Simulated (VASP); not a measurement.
CdPPd5: equation of state with PBE

CdPPd5:

```xyz
7
Lattice="3.9420 0.0000 0.0000 0.0000 3.9420 0.0000 0.0000 0.0000 7.0100" Properties=species:S:1:pos:R:3 pbc="T T T"
Cd    1.9710    1.9710    0.0000
Pd    0.0000    1.9710    2.1080
Pd    1.9710    0.0000    2.1080
Pd    0.0000    1.9710    4.9020
Pd    1.9710    0.0000    4.9020
Pd    0.0000    0.0000    0.0000
P     0.0000    0.0000    3.5050
```

The cell comes from a database or a generator and needn't be the stable form of this composition.

```
Program                : VASP 6.6.1
Task                   : equation of state
Functional             : PBE
Potentials or basis    : VASP PAW PBE potentials, release 64 (Cd, Pd, P)
Cutoff                 : 520 eV
k mesh                 : 7 × 7 × 4
Occupations            : fermi-dirac, width 0.05 eV
Spin                   : no spin polarisation
Further INCAR settings : ALGO = Normal; EDIFF = 1e-07; NBANDS = 42
```

The equilibrium volume is 15.89 Å³/atom. The bulk modulus at fixed shape and positions is 151 GPa and the pressure derivative of the bulk modulus is 5.4.

Energy against volume, from the lowest point:
| volume (Å³/atom) | energy (meV/atom) |
| --- | --- |
| 14.628 | 56.82 |
| 14.939 | 30.92 |
| 15.250 | 13.45 |
| 15.562 | 3.44 |
| 15.873 | 0.00 |
| 16.184 | 2.37 |
| 16.495 | 9.87 |

All runs of the series together: 12 min on 1 thread of AMD EPYC 9R14 (Zen 4), on a shared host.

Caveat: the cell was scaled at fixed shape and fractional positions, which overstates the stiffness of a crystal with free parameters, most of all of layers and chains.
